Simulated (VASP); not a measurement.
# K2LiAlH6 (Fm-3m) in VASP: single point with PBEsol

Aim: the single point of K2LiAlH6 with PBEsol.

All numbers are computed with VASP 6.6.1; they aren't measurements. Logs are shortened: lines on timing, memory, paths and dates and some standing lists are left out, and cuts for length are marked.

## Step 1: The cell of the first run

The structure is cubic, space group Fm-3m (No. 225). The conventional cell has a = 7.761 Å, b = 7.761 Å, c = 7.761 Å, α = 90.00°, β = 90.00°, γ = 90.00°. K (site symmetry -43m) has 12 H at 2.75 Å and 4 Li at 3.36 Å and 4 Al at 3.36 Å within 3.6 Å. Li (site symmetry m-3m) has 6 H at 2.11 Å within 2.8 Å. Within 2.3 Å of Al (site symmetry m-3m) lie 6 H at 1.77 Å. Within 2.3 Å of H (site symmetry 4mm) lie 1 Al at 1.77 Å and 1 Li at 2.11 Å.

## Step 2: Single point, PBEsol

Contents of INCAR:

```
ALGO     = Normal         # electronic algorithm
EDIFF    = 1E-6           # SCF threshold, eV
ENCUT    = 750            # plane-wave cutoff, eV
GGA      = PS             # functional
GGA_COMPAT= False        
ISIF     = 2              # what is computed and relaxed
ISMEAR   = 0              # smearing method
LASPH    = True           # aspherical terms in the spheres
LCHARG   = False          # write CHGCAR
LREAL    = False          # projectors in reciprocal space
LWAVE    = False          # write WAVECAR
NBANDS   = 26             # bands
NELM     = 120            # most SCF steps
PREC     = Accurate       # precision mode
SIGMA    = 0.1            # smearing width, eV
```

Contents of KPOINTS:

```
k-points
0
Gamma
  4 4 4
```

Contents of POSCAR:

```
K2LiAlH6
1.0
    0.0000000000      3.8803495304      3.8803495304
    3.8803495304      0.0000000000      3.8803495304
    3.8803495304      3.8803495304      0.0000000000
K Li Al H
2 1 1 6
Direct
    0.7500000000      0.7500000000      0.7500000000
    0.2500000000      0.2500000000      0.2500000000
    0.5000000000      0.5000000000      0.5000000000
    0.0000000000      0.0000000000      0.0000000000
    0.7721073600      0.2278926400      0.2278926400
    0.7721073600      0.2278926400      0.7721073600
    0.2278926400      0.7721073600      0.7721073600
    0.2278926400      0.7721073600      0.2278926400
    0.2278926400      0.2278926400      0.7721073600
    0.7721073600      0.7721073600      0.2278926400
```

Potentials or basis: VASP PAW PBE potentials, release 64 (K_sv, Li_sv, Al, H).

Command:

```
$ cat potpaw_PBE.64/K_sv/POTCAR potpaw_PBE.64/Li_sv/POTCAR potpaw_PBE.64/Al/POTCAR potpaw_PBE.64/H/POTCAR > POTCAR
$ mpirun -np 1 vasp_std > vasp.out
```

OUTCAR:

```text
EDIFF = 1E-6
   ENCUT = 750
   GGA = PS
   ISIF = 2
   ISMEAR = 0
   LASPH = True
   LREAL = False
   NELM = 120
   PREC = Accurate

 ion  position               nearest neighbor table
   1  0.750  0.750  0.750-   4 3.36   4 3.36   4 3.36   4 3.36
   2  0.250  0.250  0.250-   4 3.36   4 3.36   4 3.36   4 3.36
   3  0.500  0.500  0.500-
   4  0.000  0.000  0.000-   5 1.77   6 1.77   7 1.77   8 1.77   9 1.77  10 1.77   1 3.36   1 3.36
                             1 3.36   2 3.36   1 3.36   2 3.36   2 3.36   2 3.36
   5  0.772  0.228  0.228-   4 1.77
   6  0.772  0.228  0.772-   4 1.77
   7  0.228  0.772  0.772-   4 1.77
   8  0.228  0.772  0.228-   4 1.77
   9  0.228  0.228  0.772-   4 1.77
  10  0.772  0.772  0.228-   4 1.77

  LATTYP: Found a face centered cubic cell.
 ALAT       =     7.7606990608

  Lattice vectors:

 A1 = (   0.0000000000,   3.8803495304,   3.8803495304)
 A2 = (   3.8803495304,   0.0000000000,   3.8803495304)
 A3 = (   3.8803495304,   3.8803495304,   0.0000000000)

Analysis of symmetry for initial positions (statically):
=====================================================================
 Subroutine PRICEL returns:
 Original cell was already a primitive cell.

 Routine SETGRP: Setting up the symmetry group for a
 face centered cubic supercell.

 Subroutine GETGRP returns: Found 48 space group operations
 (whereof 48 operations were pure point group operations)
 out of a pool of 48 trial point group operations.

The static configuration has the point symmetry O_h .

Analysis of symmetry for dynamics (positions and initial velocities):
=====================================================================
 Subroutine PRICEL returns:
 Original cell was already a primitive cell.

 Routine SETGRP: Setting up the symmetry group for a
 face centered cubic supercell.

 Subroutine GETGRP returns: Found 48 space group operations
 (whereof 48 operations were pure point group operations)
 out of a pool of 48 trial point group operations.

The dynamic configuration has the point symmetry O_h .

 Subroutine INISYM returns: Found 48 space group operations
 (whereof 48 operations are pure point group operations),
 and found     1 'primitive' translations

----------------------------------------------------------------------------------------

                                     Primitive cell

  volume of cell :     116.8537

  direct lattice vectors                    reciprocal lattice vectors
     0.000000000  3.880349530  3.880349530    -0.128854372  0.128854372  0.128854372
     3.880349530  0.000000000  3.880349530     0.128854372 -0.128854372  0.128854372
     3.880349530  3.880349530  0.000000000     0.128854372  0.128854372 -0.128854372

  length of vectors
     5.487642933  5.487642933  5.487642933     0.223182318  0.223182318  0.223182318

  position of ions in fractional coordinates (direct lattice)
     0.750000000  0.750000000  0.750000000
     0.250000000  0.250000000  0.250000000
     0.500000000  0.500000000  0.500000000
     0.000000000  0.000000000  0.000000000
     0.772107360  0.227892640  0.227892640
     0.772107360  0.227892640  0.772107360
     0.227892640  0.772107360  0.772107360
     0.227892640  0.772107360  0.227892640
     0.227892640  0.227892640  0.772107360
     0.772107360  0.772107360  0.227892640

  ion indices of the primitive-cell ions
   primitive index   ion index
                 1           1
                 2           2
                 3           3
                 4           4
                 5           5
                 6           6
                 7           7
                 8           8
                 9           9
                10          10

----------------------------------------------------------------------------------------

 KPOINTS: k-points

Automatic generation of k-mesh.
 Grid dimensions read from file:
 generate k-points for:    4    4    4

 Generating k-lattice:

  Cartesian coordinates                     Fractional coordinates (reciprocal lattice)
    -0.032213593  0.032213593  0.032213593     0.250000000  0.000000000  0.000000000
     0.032213593 -0.032213593  0.032213593     0.000000000  0.250000000  0.000000000
     0.032213593  0.032213593 -0.032213593     0.000000000  0.000000000  0.250000000

  Length of vectors
     0.055795580  0.055795580  0.055795580

  Shift w.r.t. Gamma in fractional coordinates (k-lattice)
     0.000000000  0.000000000  0.000000000

 Subroutine IBZKPT returns following result:
 ===========================================

 Found      8 irreducible k-points:

 Following reciprocal coordinates:
            Coordinates               Weight
  0.000000  0.000000  0.000000      1.000000
  0.250000  0.000000  0.000000      8.000000
  0.500000  0.000000  0.000000      4.000000
  0.250000  0.250000  0.000000      6.000000
  0.500000  0.250000  0.000000     24.000000
 -0.250000  0.250000  0.000000     12.000000
  0.500000  0.500000  0.000000      3.000000
 -0.250000  0.500000  0.250000      6.000000
   k-points           NKPTS =      8   k-points in BZ     NKDIM =      8   number of bands    NBANDS=     26
   number of dos      NEDOS =    301   number of ions     NIONS =     10
   total plane-waves  NPLWV = 125000
   dimension x,y,z NGX =    50 NGY =   50 NGZ =   50
   dimension x,y,z NGXF=   100 NGYF=  100 NGZF=  100
   ions per type =               2   1   1   6
   NGX,Y,Z   is equivalent  to a cutoff of  15.15, 15.15, 15.15 a.u.
   NGXF,Y,Z  is equivalent  to a cutoff of  30.29, 30.29, 30.29 a.u.
 SYSTEM =  unknown system
   PREC   = accura    normal or accurate (medium, high low for compatibility)
   ISTART =      0    job   : 0-new  1-cont  2-samecut
   ICHARG =      2    charge: 1-file 2-atom 10-const
   ISPIN  =      1    spin polarized calculation?
   LNONCOLLINEAR =      F non collinear calculations
   LSORBIT =      F    spin-orbit coupling
   LASPH  =      T    aspherical Exc in radial PAW
   ENCUT  =  750.0 eV  55.12 Ry    7.42 a.u.  12.25 12.25 12.25*2*pi/ulx,y,z
   NELM   =    120;   NELMIN=  2; NELMDL= -5     # of ELM steps
   EDIFF  = 0.1E-05   stopping-criterion for ELM
   LREAL  =      F    real-space projection
   EDIFFG = 0.1E-04   stopping-criterion for IOM
   NSW    =      0    number of steps for IOM
   IBRION =     -1    ionic relax: 0-MD 1-quasi-New 2-CG
   NFREE  =      0    steps in history (QN), initial steepest desc. (CG)
   ISIF   =      2    stress and relaxation
   ISYM   =      2    0-nonsym 1-usesym 2-fastsym
   POTIM  = 0.5000    time-step for ionic-motion
   TEBEG  =    0.0;   TEEND  =   0.0 temperature during run
   PSTRESS=    0.0 pullay stress
   NELECT =      30.0000    total number of electrons
   NUPDOWN=      -1.0000    fix difference up-down
   EMIN   =  10.00;   EMAX   =-10.00  energy-range for DOS
   EFERMI =   0.00;   METHOD = LEGACY
   ISMEAR =     0;   SIGMA  =   0.10  broadening in eV -4-tet -1-fermi 0-gaus
   EFERMI_NEDOS =   21; number of points for ismear=-14 and -15
   IALGO  =     38    algorithm
   IMIX   =      4    mixing-type and parameters
     AMIX     =   0.40;   BMIX     =  1.00
     AMIX_MAG =   1.60;   BMIX_MAG =  1.00
  volume/ion in A,a.u.               =      11.69        78.86
  Fermi-wavevector in a.u.,A,eV,Ry     =   1.040482  1.966225 14.729694  1.082602
  Thomas-Fermi vector in A             =   2.175059
   LORBIT       =      0    0 simple, 1 ext, 2 COOP (PROOUT), +10 PAW based schemes
   GGA     = PS    functional components
   LHFCALC =     F    Hartree Fock is set to
   AEXX    =    0.0000 exact exchange contribution
   IVDW    =     0    specifies the selected vdW correction
   LEPSILON=     F    determine dielectric tensor
   LRPA    =     F    only Hartree local field effects (RPA)
 non-spin polarized calculation
 Gauss-broadening in eV      SIGMA  =   0.10
  energy-cutoff  :      750.00
  volume of cell :      116.85
 maximum number of plane-waves:      5577
 NGX is ok and might be reduce to    50
   NGX = 25   NGY = 25   NGZ = 25

 number of electron      29.9999997 magnetization

 Free energy of the ion-electron system (eV)
  ---------------------------------------------------
  ext. energy  EPLUGINS =         0.00000000
  ---------------------------------------------------
  free energy    TOTEN  =       -30.95267578 eV

  energy without entropy =      -30.95267578  energy(sigma->0) =      -30.95267578

 E-fermi :   0.9661     XC(G=0):  -8.7247

 val. band max:        0.4622903106   @ k =   0.5000   0.5000   0.0000
 cond. band min:       2.7794863087   @ k =   0.0000   0.0000   0.0000
 fundamental gap:      2.3171959981
 Fermi energy:         0.9660694264

 k-point     1 :       0.0000    0.0000    0.0000
  band No.  band energies     occupation
      1     -44.2161      2.00000
      2     -28.4528      2.00000
      3     -28.3970      2.00000
      4     -12.1506      2.00000
      5     -12.1506      2.00000
      6     -12.1506      2.00000
[... 18 lines left out ...]
     25       9.7097      0.00000
     26       9.7097      0.00000

 k-point     2 :       0.2500    0.0000    0.0000
  band No.  band energies     occupation
      1     -44.2161      2.00000
      2     -28.4442      2.00000
      3     -28.4047      2.00000
      4     -12.1526      2.00000
      5     -12.1294      2.00000
      6     -12.1294      2.00000
[... 18 lines left out ...]
     25       9.6188      0.00000
     26       9.6188      0.00000

 k-point     3 :       0.5000    0.0000    0.0000
  band No.  band energies     occupation
      1     -44.2161      2.00000
      2     -28.4241      2.00000
      3     -28.4240      2.00000
      4     -12.1402      2.00000
      5     -12.1064      2.00000
      6     -12.0725      2.00000
[... 18 lines left out ...]
     25       8.2856      0.00000
     26       9.4815      0.00000

 k-point     4 :       0.2500    0.2500    0.0000
  band No.  band energies     occupation
      1     -44.2161      2.00000
      2     -28.4429      2.00000
      3     -28.4057      2.00000
      4     -12.1902      2.00000
      5     -12.1902      2.00000
      6     -12.1531      2.00000
[... 18 lines left out ...]
     25       9.8062      0.00000
     26       9.8197      0.00000

 k-point     5 :       0.5000    0.2500    0.0000
  band No.  band energies     occupation
      1     -44.2161      2.00000
      2     -28.4304      2.00000
      3     -28.4173      2.00000
      4     -12.2580      2.00000
      5     -12.1967      2.00000
      6     -12.1800      2.00000
[... 18 lines left out ...]
     25       9.0630      0.00000
     26       9.5636      0.00000

 k-point     6 :      -0.2500    0.2500    0.0000
  band No.  band energies     occupation
      1     -44.2161      2.00000
      2     -28.4333      2.00000
      3     -28.4147      2.00000
      4     -12.2382      2.00000
      5     -12.1374      2.00000
      6     -12.0962      2.00000
[... 18 lines left out ...]
     25       8.8330      0.00000
     26       9.4600      0.00000

 k-point     7 :       0.5000    0.5000    0.0000
  band No.  band energies     occupation
      1     -44.2161      2.00000
      2     -28.4330      2.00000
      3     -28.4144      2.00000
      4     -12.3308      2.00000
      5     -12.2289      2.00000
      6     -12.2289      2.00000
[... 18 lines left out ...]
     25       9.1762      0.00000
     26      10.2052      0.00000

 k-point     8 :      -0.2500    0.5000    0.2500
  band No.  band energies     occupation
      1     -44.2161      2.00000
      2     -28.4237      2.00000
      3     -28.4237      2.00000
      4     -12.2981      2.00000
      5     -12.2627      2.00000
      6     -12.0829      2.00000
[... 18 lines left out ...]
     25       8.6320      0.00000
     26       9.1219      0.00000

------------------------ aborting loop because EDIFF is reached ----------------------------------------

  FORCE on cell =-STRESS in cart. coord.  units (eV):
  Direction    XX          YY          ZZ          XY          YZ          ZX
  --------------------------------------------------------------------------------------
  -------------------------------------------------------------------------------------
  Total       -0.0242522     -0.0242522     -0.0242522     -0.0000000     -0.0000000      0.0000000
  in kB       -0.3325210     -0.3325210     -0.3325210     -0.0000000     -0.0000000      0.0000000
  external PRESSURE =      -0.3325210 kB  Pullay stress =       0.0000000 kB

 VOLUME and BASIS-vectors are now :
 -----------------------------------------------------------------------------
  energy-cutoff  :      750.00
  volume of cell :      116.85
      direct lattice vectors                 reciprocal lattice vectors
     0.000000000  3.880349530  3.880349530    -0.128854372  0.128854372  0.128854372
     3.880349530  0.000000000  3.880349530     0.128854372 -0.128854372  0.128854372
     3.880349530  3.880349530  0.000000000     0.128854372  0.128854372 -0.128854372

 POSITION                                       TOTAL-FORCE (eV/Angst)
 -----------------------------------------------------------------------------------
      5.82052      5.82052      5.82052         0.000000     -0.000000     -0.000000
      1.94017      1.94017      1.94017         0.000000     -0.000000     -0.000000
      3.88035      3.88035      3.88035         0.000000     -0.000000     -0.000000
      0.00000      0.00000      0.00000         0.000000     -0.000000     -0.000000
      1.76861      3.88035      3.88035         0.151285     -0.000000     -0.000000
      3.88035      5.99209      3.88035         0.000000     -0.151285     -0.000000
      5.99209      3.88035      3.88035        -0.151285     -0.000000     -0.000000
      3.88035      1.76861      3.88035         0.000000      0.151285     -0.000000
      3.88035      3.88035      1.76861         0.000000     -0.000000      0.151285
      3.88035      3.88035      5.99209         0.000000     -0.000000     -0.151285
 -----------------------------------------------------------------------------------
    total drift:                               -0.000000      0.000000     -0.000000

  FREE ENERGIE OF THE ION-ELECTRON SYSTEM (eV)
  ---------------------------------------------------
  free  energy   TOTEN  =       -30.9526757787 eV

  energy  without entropy=      -30.9526757787  energy(sigma->0) =      -30.95267578
```

Run time: 63 s. Hardware: 1 thread of Intel Xeon 8481C, shared host; peak memory 0.37 GiB.

What came out:

* Free energy: -30.9527 eV
* Pressure: 0.0 GPa
* Largest force: 0.151 eV/Å
* Band gap on the k mesh: 2.32 eV (least direct gap 2.86 eV)

Forces on the atoms (eV/Å):
```
K    0.000  0.000  0.000
K    0.000  0.000  0.000
Li   0.000  0.000  0.000
Al   0.000  0.000  0.000
H    0.151  0.000  0.000
H    0.000 -0.151  0.000
H   -0.151  0.000  0.000
H    0.000  0.151  0.000
H    0.000  0.000  0.151
H    0.000  0.000 -0.151
```

Levels at points of the mesh, in eV from the valence-band top:
```tsv
k point	band 12	band 13	band 14	band 15	band 16	band 17	band 18	band 19
(0.00, 0.00, 0.00)	-2.89	-2.89	-0.55	-0.55	2.32	5.30	5.30	5.30
(0.50, 0.00, 0.00)	-2.37	-2.37	-1.16	-1.16	3.13	4.10	6.01	6.01
(0.50, 0.50, 0.00)	-2.63	-2.63	-2.18	0.00	3.54	4.89	4.89	5.71
```

Caveat: the PAW data sets were made with another functional, which shifts forces and pressure a little.
